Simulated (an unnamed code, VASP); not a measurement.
# K2Se: VASP beside the unnamed code

One calculation is typed for both programs; each brings its own data sets. How far apart do they land? The structure shown is the end of the unnamed-code relaxation below.

Main program and level: unnamed code; plane waves, with VASP 6.6.1 beside it; HSE06.

## Step 1: The starting structure

Symmetry: Fm-3m, No. 225, cubic system. Conventional cell: a = 7.704 Å, b = 7.704 Å, c = 7.704 Å, α = 90.00°, β = 90.00°, γ = 90.00°. K has 4 Se at 3.34 Å nearest. Nearest to Se lie 8 K at 3.34 Å. Farther neighbours and most contacts between anions are not listed.

## Step 2: unnamed code: relaxation, HSE06

The unnamed code runs on its default PAW (the set named soft_2) files.

This run makes the geometry at which the two programs are then compared.

The input, input.yaml:

```yaml
crystal:
  lattice:
    - [0.0, 3.838, 3.838]
    - [3.838, 0.0, 3.838]
    - [3.838, 3.838, 0.0]
  atoms:
    - { symbol: K, position: [0.25, 0.25, 0.25] }
    - { symbol: K, position: [0.75, 0.75, 0.75] }
    - { symbol: Se, position: [0.0, 0.0, 0.0] }
kpoints:
  mp_grid: { grid: [4, 4, 4] }
hamiltonian:
  xc: hse06
scf:
  occupations: { method: gaussian, width: 0.02 }
output:
  forces: true
  stress: true
  eigenvalues: true
relax:
  adjacent_minimum: "off"
  f_tol: 0.005
  max_steps: 15
  cell: { stress_tol: 0.03 }
```

Command:

```console
dft run input.yaml --threads 4 --pin off --max-ram 8192MiB --backend cpu --events-out ev --progress --plain --runs-dir out
```

Numbers of over 12 decimals in the logs are rounded to 6 here.

Log:

```text
Engine: dft, x86_64-unknown-linux-gnu
Pseudopotentials: kind: paw
Pseudopotential: K, paw, valence charge 9, recommended cutoff 420 eV (normal), K.paw
Pseudopotential: Se, paw, valence charge 16, recommended cutoff 420 eV (normal), Se.paw
Functional definition: HSE06
  parameter a = 0.25
  parameter omega = 0.11/bohr
  exchange = pbe_x - a*pbe_x_sr(omega) + a*exact_x_sr(omega)
  correlation = pbe_c
Crystal: 3 atoms, lattice volume = 113.069 Å³
Basis set: ecut = 420 eV, 2229 PW (Γ), exchange–correlation on 80×80×80 points (8 copies of the dense FFT grid, shifted against one another)
Bands: 21, of which v1, the nominal top of the filled ones, is band 17 counted from 1 (16 counted from 0)
Symmetry: 48 space group operations
Space group: Fm-3m (ITA 225), of the structure as read, at distance tolerance 4.8e-5 Å
k-points: 8 of 64
Non-local potential: K, projectors of the file, l = 0: 3, l = 1: 2, l = 2: 2
Non-local potential: Se, projectors of the file, l = 0: 2, l = 1: 2, l = 2: 3, l = 3: 1
PAW form: soft (Blöchl's): semilocal exchange-correlation on the pseudo side does not see the compensation charge
PAW frozen core: K, regenerated for the run's functional, and the local potential with it (the file was generated under x = pbe(κ = 0.804, μ = 0.219515), c = pbe(β = 0.066725))
PAW frozen core: Se, regenerated for the run's functional, and the local potential with it (the file was generated under x = pbe(κ = 0.804, μ = 0.219515), c = pbe(β = 0.066725))
PAW one-centre angular grid: K, 110 points (default); XC on 64 Gauss nodes
PAW one-centre angular grid: Se, 590 points (default); XC on 64 Gauss nodes
Initial density: superposition of atomic densities (neutral atoms: chi_scale 0, normalization atom), corrected by the library's trained network
Initial wavefunctions: pseudopotential atomic-orbital guess
Functional: x = pbe(κ = 0.804, μ = 0.219515), c = pbe(β = 0.066725), warm-up for x = pbe(κ = 0.804, μ = 0.219515) + 0.25 (exact − pbe) at short range (hse, ω = 0.207870 Å⁻¹), c = pbe(β = 0.066725); HSE06 as pw.x's `hse` composes it (authors' and Libxc's form: `xc: wpbeh`)
SCF iter   1: F=—  HF=-8547.969710 eV  |F-HF|=—  |Δ(HF+E_count)|=         —  Δρ=5.37e-4  dr2=3.16e-4  ethr=1.77e-3  ⟨swp⟩=3.6  Hψ=1170  notcnv=0
preconditioner: auto → none  [insulator: Δε(μ)=2.168 eV  Ē_g=13.908 eV  σ=0.020 eV  W_gap=1.00  n_scr=14 (ndim 8)  ℏωp=15.6 eV  f_vac=0.193  D(μ)=0.00/eV (n_scr^D=0)]
iter 2 solved again at ethr=5.13e-8 eV; its pass at ethr=9.30e-7 eV (dr2=1.75e-5 eV) is discarded
SCF iter   2: F=-8547.969873 eV  HF=-8547.969826 eV  |F-HF|=4.79e-5  |Δ(HF+E_count)|=   1.15e-4  Δρ=1.39e-4  dr2=1.77e-5  ethr=5.13e-8  ⟨swp⟩=2.1  Hψ=913  notcnv=0
SCF 1 stopped early in 2 iterations: F = -8547.969873 eV  dr2 = 1.77e-5
  greatest PAW one-centre occupation: 1.000 electrons in one spin orbital (limit 2), on the Se atom at site 2 (counted from 0), in its partial waves of l = 2
Initial density: handed on by an earlier stage of this run
Initial wavefunctions: those handed on with the density
Functional: x = pbe(κ = 0.804, μ = 0.219515) + 0.25 (exact − pbe) at short range (hse, ω = 0.207870 Å⁻¹), c = pbe(β = 0.066725); HSE06 as pw.x's `hse` composes it (authors' and Libxc's form: `xc: wpbeh`)
Exchange kernel: α = 0.2500, screened, ω = 0.2079 Å⁻¹, Wigner–Seitz truncation, v(0) = 1045.7921 eV·Å³, q-mesh 4×4×4, nearest image of the exchange supercell L = 21.71 Å, pair-density grid 20×20×20, without the augmentation charges, whose exchange is taken in its separable form by FFT convolution over the k-point mesh (sized by the pseudopotential files, 30×30×30 at the most), smooth part of the exact exchange by density-matrix convolution
Frozen-core exchange: fock
SCF iter   1: F=—  HF=-8551.411055 eV  |F-HF|=—  |Δ(HF+E_count)|=         —  Δρ=2.32e-3  dr2=1.07e-2  ethr=5.20e-7  ⟨swp⟩=10.2  Hψ=918  notcnv=0
preconditioner: auto → none  [insulator: Δε(μ)=3.038 eV  Ē_g=15.637 eV  σ=0.020 eV  W_gap=1.00  n_scr=14 (ndim 8)  ℏωp=15.6 eV  f_vac=0.193  D(μ)=0.00/eV (n_scr^D=0)]
SCF iter   2: F=—  HF=-8551.404593 eV  |F-HF|=—  |Δ(HF+E_count)|=   6.46e-3  Δρ=1.53e-3  dr2=2.59e-3  ethr=5.20e-7  ⟨swp⟩=5.5  Hψ=622  notcnv=0
SCF iter   3: F=—  HF=-8551.404211 eV  |F-HF|=—  |Δ(HF+E_count)|=   3.82e-4  Δρ=5.94e-4  dr2=5.88e-4  ethr=5.20e-7  ⟨swp⟩=4.0  Hψ=374  notcnv=0
SCF iter   4: F=—  HF=-8551.409118 eV  |F-HF|=—  |Δ(HF+E_count)|=   4.91e-3  Δρ=4.09e-4  dr2=1.75e-4  ethr=5.20e-7  ⟨swp⟩=5.1  Hψ=606  notcnv=0
SCF iter   5: F=—  HF=-8551.409063 eV  |F-HF|=—  |Δ(HF+E_count)|=   5.57e-5  Δρ=1.59e-4  dr2=2.32e-5  ethr=5.02e-7  ⟨swp⟩=3.0  Hψ=329  notcnv=0
SCF iter   6: F=—  HF=-8551.409052 eV  |F-HF|=—  |Δ(HF+E_count)|=   1.08e-5  Δρ=2.81e-5  dr2=5.57e-6  ethr=5.45e-8  ⟨swp⟩=3.0  Hψ=375  notcnv=0
[...]
hybrid outer 3: dexx = +6.068e-11 eV, tail = 2.35e-11 eV, Δε = 2.79e-5 eV (about 2.60e-6 eV left of the loop's levels)
relax step   3: F+E_penalty+E_count = -8551.40997351 eV  Δ(F+E_penalty+E_count) = -1.380e-4 eV  max|allowed force component| = 4.318e-17 eV/Å  Δτ_max = 0.0000 Å  P = +0.002 GPa  Ω = 114.291 Å³  energy of the carried Pulay correction = -5.354e-5 eV  (14 SCF iters, accepted)
[...]
SCF 11 converged in 8 iterations: F = -8551.410045 eV  dr2 = 3.69e-12
hybrid outer 1: dexx = +3.706e-8 eV, tail = 5.38e-10 eV
Exchange kernel: α = 0.2500, screened, ω = 0.2079 Å⁻¹, Wigner–Seitz truncation, v(0) = 1045.8410 eV·Å³, q-mesh 4×4×4, nearest image of the exchange supercell L = 21.79 Å, pair-density grid 20×20×20, without the augmentation charges, whose exchange is taken in its separable form by FFT convolution over the k-point mesh (sized by the pseudopotential files, 30×30×30 at the most), smooth part of the exact exchange by density-matrix convolution
Frozen-core exchange: fock
SCF iter   1: F=—  HF=-8551.410045 eV  |F-HF|=—  |Δ(HF+E_count)|=         —  Δρ=5.97e-7  dr2=2.93e-10  ethr=7.91e-12  ⟨swp⟩=19.1  Hψ=900  notcnv=2
preconditioner: auto → none  [insulator: Δε(μ)=2.986 eV  Ē_g=15.632 eV  σ=0.020 eV  W_gap=1.00  n_scr=14 (ndim 8)  ℏωp=15.5 eV  f_vac=0.206  D(μ)=0.00/eV (n_scr^D=0)]
SCF iter   2: F=—  HF=-8551.410045 eV  |F-HF|=—  |Δ(HF+E_count)|=   4.80e-9  Δρ=3.12e-7  dr2=2.75e-11  ethr=1.00e-12  ⟨swp⟩=3.5  Hψ=372  notcnv=0
SCF iter   3: F=—  HF=-8551.410045 eV  |F-HF|=—  |Δ(HF+E_count)|=   3.60e-9  Δρ=4.46e-8  dr2=7.53e-11  ethr=1.00e-12  ⟨swp⟩=3.0  Hψ=335  notcnv=0
SCF iter   4: F=-8551.410045 eV  HF=-8551.410045 eV  |F-HF|=0.00e0  |Δ(HF+E_count)|=  6.58e-10  Δρ=3.02e-8  dr2=1.75e-12  ethr=1.00e-12  ⟨swp⟩=3.4  Hψ=333  notcnv=0
SCF 12 converged in 4 iterations: F = -8551.410045 eV  dr2 = 1.75e-12
  Residual-converged pass: ⟨swp⟩=4.0  Hψ=514  notcnv=0  max |occ|·‖R‖ = 9.1e-9 eV (tolerance 1.0e-8 eV)  dr2=1.92e-12  dr2_onsite=1.52e-13  max |Δocc| = 0.0e0
hybrid outer 2: dexx = +9.538e-10 eV, tail = 7.78e-9 eV, Δε = 2.82e-5 eV (about 1.04e-7 eV left of the loop's levels)
Exchange kernel: α = 0.2500, screened, ω = 0.2079 Å⁻¹, Wigner–Seitz truncation, v(0) = 1045.8410 eV·Å³, q-mesh 4×4×4, nearest image of the exchange supercell L = 21.79 Å, pair-density grid 20×20×20, without the augmentation charges, whose exchange is taken in its separable form by FFT convolution over the k-point mesh (sized by the pseudopotential files, 30×30×30 at the most), smooth part of the exact exchange by density-matrix convolution
Frozen-core exchange: fock
SCF iter   1: F=—  HF=-8551.410045 eV  |F-HF|=—  |Δ(HF+E_count)|=         —  Δρ=3.89e-8  dr2=2.10e-12  ethr=1.00e-12  ⟨swp⟩=16.4  Hψ=704  notcnv=1
SCF iter   2: F=-8551.410045 eV  HF=-8551.410045 eV  |F-HF|=1.82e-12  |Δ(HF+E_count)|=  1.82e-12  Δρ=1.54e-8  dr2=3.74e-13  ethr=1.00e-12  ⟨swp⟩=2.0  Hψ=304  notcnv=0
SCF 13 converged in 2 iterations: F = -8551.410045 eV  dr2 = 3.74e-13
  Residual-converged pass: ⟨swp⟩=3.0  Hψ=418  notcnv=0  max |occ|·‖R‖ = 9.9e-9 eV (tolerance 1.0e-8 eV)  dr2=3.73e-13  dr2_onsite=9.86e-15  max |Δocc| = 0.0e0
hybrid outer 3: dexx = +8.527e-14 eV, tail = 7.72e-13 eV, Δε = 1.45e-6 eV (about 6.64e-7 eV left of the loop's levels), ΔF = 4.16e-17 eV/Å (tail 4.83e-6)
relax step   4: F+E_penalty+E_count = -8551.41004493 eV  Δ(F+E_penalty+E_count) = -7.142e-5 eV  max|allowed force component| = 5.089e-17 eV/Å  Δτ_max = 0.0000 Å  P = +0.002 GPa  Ω = 114.291 Å³  stress off target by 1.61e-3 GPa  SCF on the basis re-selected at this cell (its energy is not comparable with the rows above)  (14 SCF iters)
basis re-selected at this cell: Δ(F+E_penalty+E_count) = -7.142e-5 eV, ΔP = -0.000 GPa vs the last step (what re-selecting the basis moved, of the pressure what is left beyond the Pulay correction that the steps carried, after the strain that the cell walked since its last selection, with what the two solves' SCF thresholds leave and, on support functions, any second-order correction that the steps lacked; it is no m [...]
hybrid SCF converged: 3 outer / 14 inner (+0 warm-up), last move |dexx| = 8.53e-14 eV, tail = 7.72e-13 eV
Stability not checked: this state was not tested for a lower state beside it, because the functional holds exact exchange (a hybrid, or Hartree-Fock), whose exchange loop this test does not read (fock_operator; see scf.lower_state_search)
Free energy (F): -8551.410045 eV
Frozen-core exchange: fock
Harris-Foulkes:  -8551.410045 eV  (|F-HF|=1.82e-12)
Internal energy: -8551.410045 eV  (E = F + TS)
E sigma→0 (E₀):  -8551.410045 eV
Fermi energy:    3.611718 eV
--- Per-component energies (eV) ---
  E_band       = -727.920199
  E_kinetic    = 627.320638
  E_local      = -4297.609254  (includes V_loc(G=0)·N_el)
  E_nonlocal   = -571.160243
  E_hartree    = 1931.377065
  E_xc         = -300.502290
  E_vxc        = -341.176482  (∫ρ·V_xc dr)
  E_exx        = -116.331728  (= α·E_x^exact, valence–valence)
  E_paw        = -3435.289461  (= ΣΔE_a)
  E_vpaw       = 224.615064  (= ΣTr[D̂ρ^β])
  E_aug_tail   = -0.000583  (compensation charges beyond the density's cutoff)
  E_ewald      = -2387.860954
  E_core_change = -1.353235  (= ΣΔE_core)
  E_smearing   = -0.000000  (= −TS)
  E_closure    = -0.000000  (closes the sum)
  Σ components = -8551.410045   (vs F -8551.410045, Δ=0.00e0)
--- Forces (eV/Å), atoms counted from 1 ---
  atom   1  K      0.00000000     0.00000000     0.00000000
  atom   2  K     -0.00000000    -0.00000000    -0.00000000
  atom   3  Se     0.00000000    -0.00000000     0.00000000
  max |Σ_I F_I| component: 1.05e-29 eV/Å
--- Stress (GPa, compression-positive) ---
        0.001612       0.000000      -0.000000
        0.000000       0.001612       0.000000
       -0.000000       0.000000       0.001612
  P = ⅓ Tr σ = 0.0016 GPa (0.016 kbar)
--- Band table (eV; the first three rows and the last of 8) ---
  k-point 0: bands = [... 13 lower, -8.7778, 2.0066, 2.0066, 2.0066, 5.1047, 8.5758, 8.5758, 10.6009]
  k-point 1: bands = [... 13 lower, -8.6838, 1.6543, 2.0526, 2.0526, 6.1819, 8.5772, 8.5772, 9.3370]
  k-point 2: bands = [... 13 lower, -8.5959, 1.4465, 2.0985, 2.0985, 7.5587, 7.7264, 8.6760, 8.6760]
  k-point 7: bands = [... 13 lower, -8.5486, 1.7192, 1.7192, 2.0983, 6.6073, 8.7197, 8.7197, 9.4144]
--- Relaxed structure (3 steps of the walk, 3 accepted, 1 SCFs on fresh bases) ---
  F+E_penalty+E_count = -8551.41004493 eV   max|allowed force component| = 5.089e-17 eV/Å   (the final SCF, on the basis selected at the relaxed cell)
  cell:  # Å, volume = 114.2911 Å³
    - [0, 3.851774, 3.851774]
    - [3.851774, 0, 3.851774]
    - [3.851774, 3.851774, 0]
  atoms:
    - { symbol: K, position: [0.25, 0.25, 0.25] }
    - { symbol: K, position: [0.75, 0.75, 0.75] }
    - { symbol: Se, position: [0, 0, 0] }
```

It took 37 s on 4 threads of Intel Xeon Platinum 8559C (Emerald Rapids), shared host; peak memory 1.5 GiB.

The column dr2 measures how far the density is from self-consistency, as an energy; F and HF (Harris–Foulkes) agree once it is small.

(Part 1 of 2 ends here.)

[Lines on the potential files, build, host, timing and source positions are cut from VASP's logs without a mark.]

[Logs are printed without paths, hosts, clocks, repeated set-up lines and the standing remarks that a program may print on its own settings, such as how far it seeks lower states.]

[Hosts, paths, dates, database ids (printed as entryN), source tags and the programs' standing remarks are cut or masked in the printed files.]

[VASP runs that did not converge can be left out without a line of their own.]
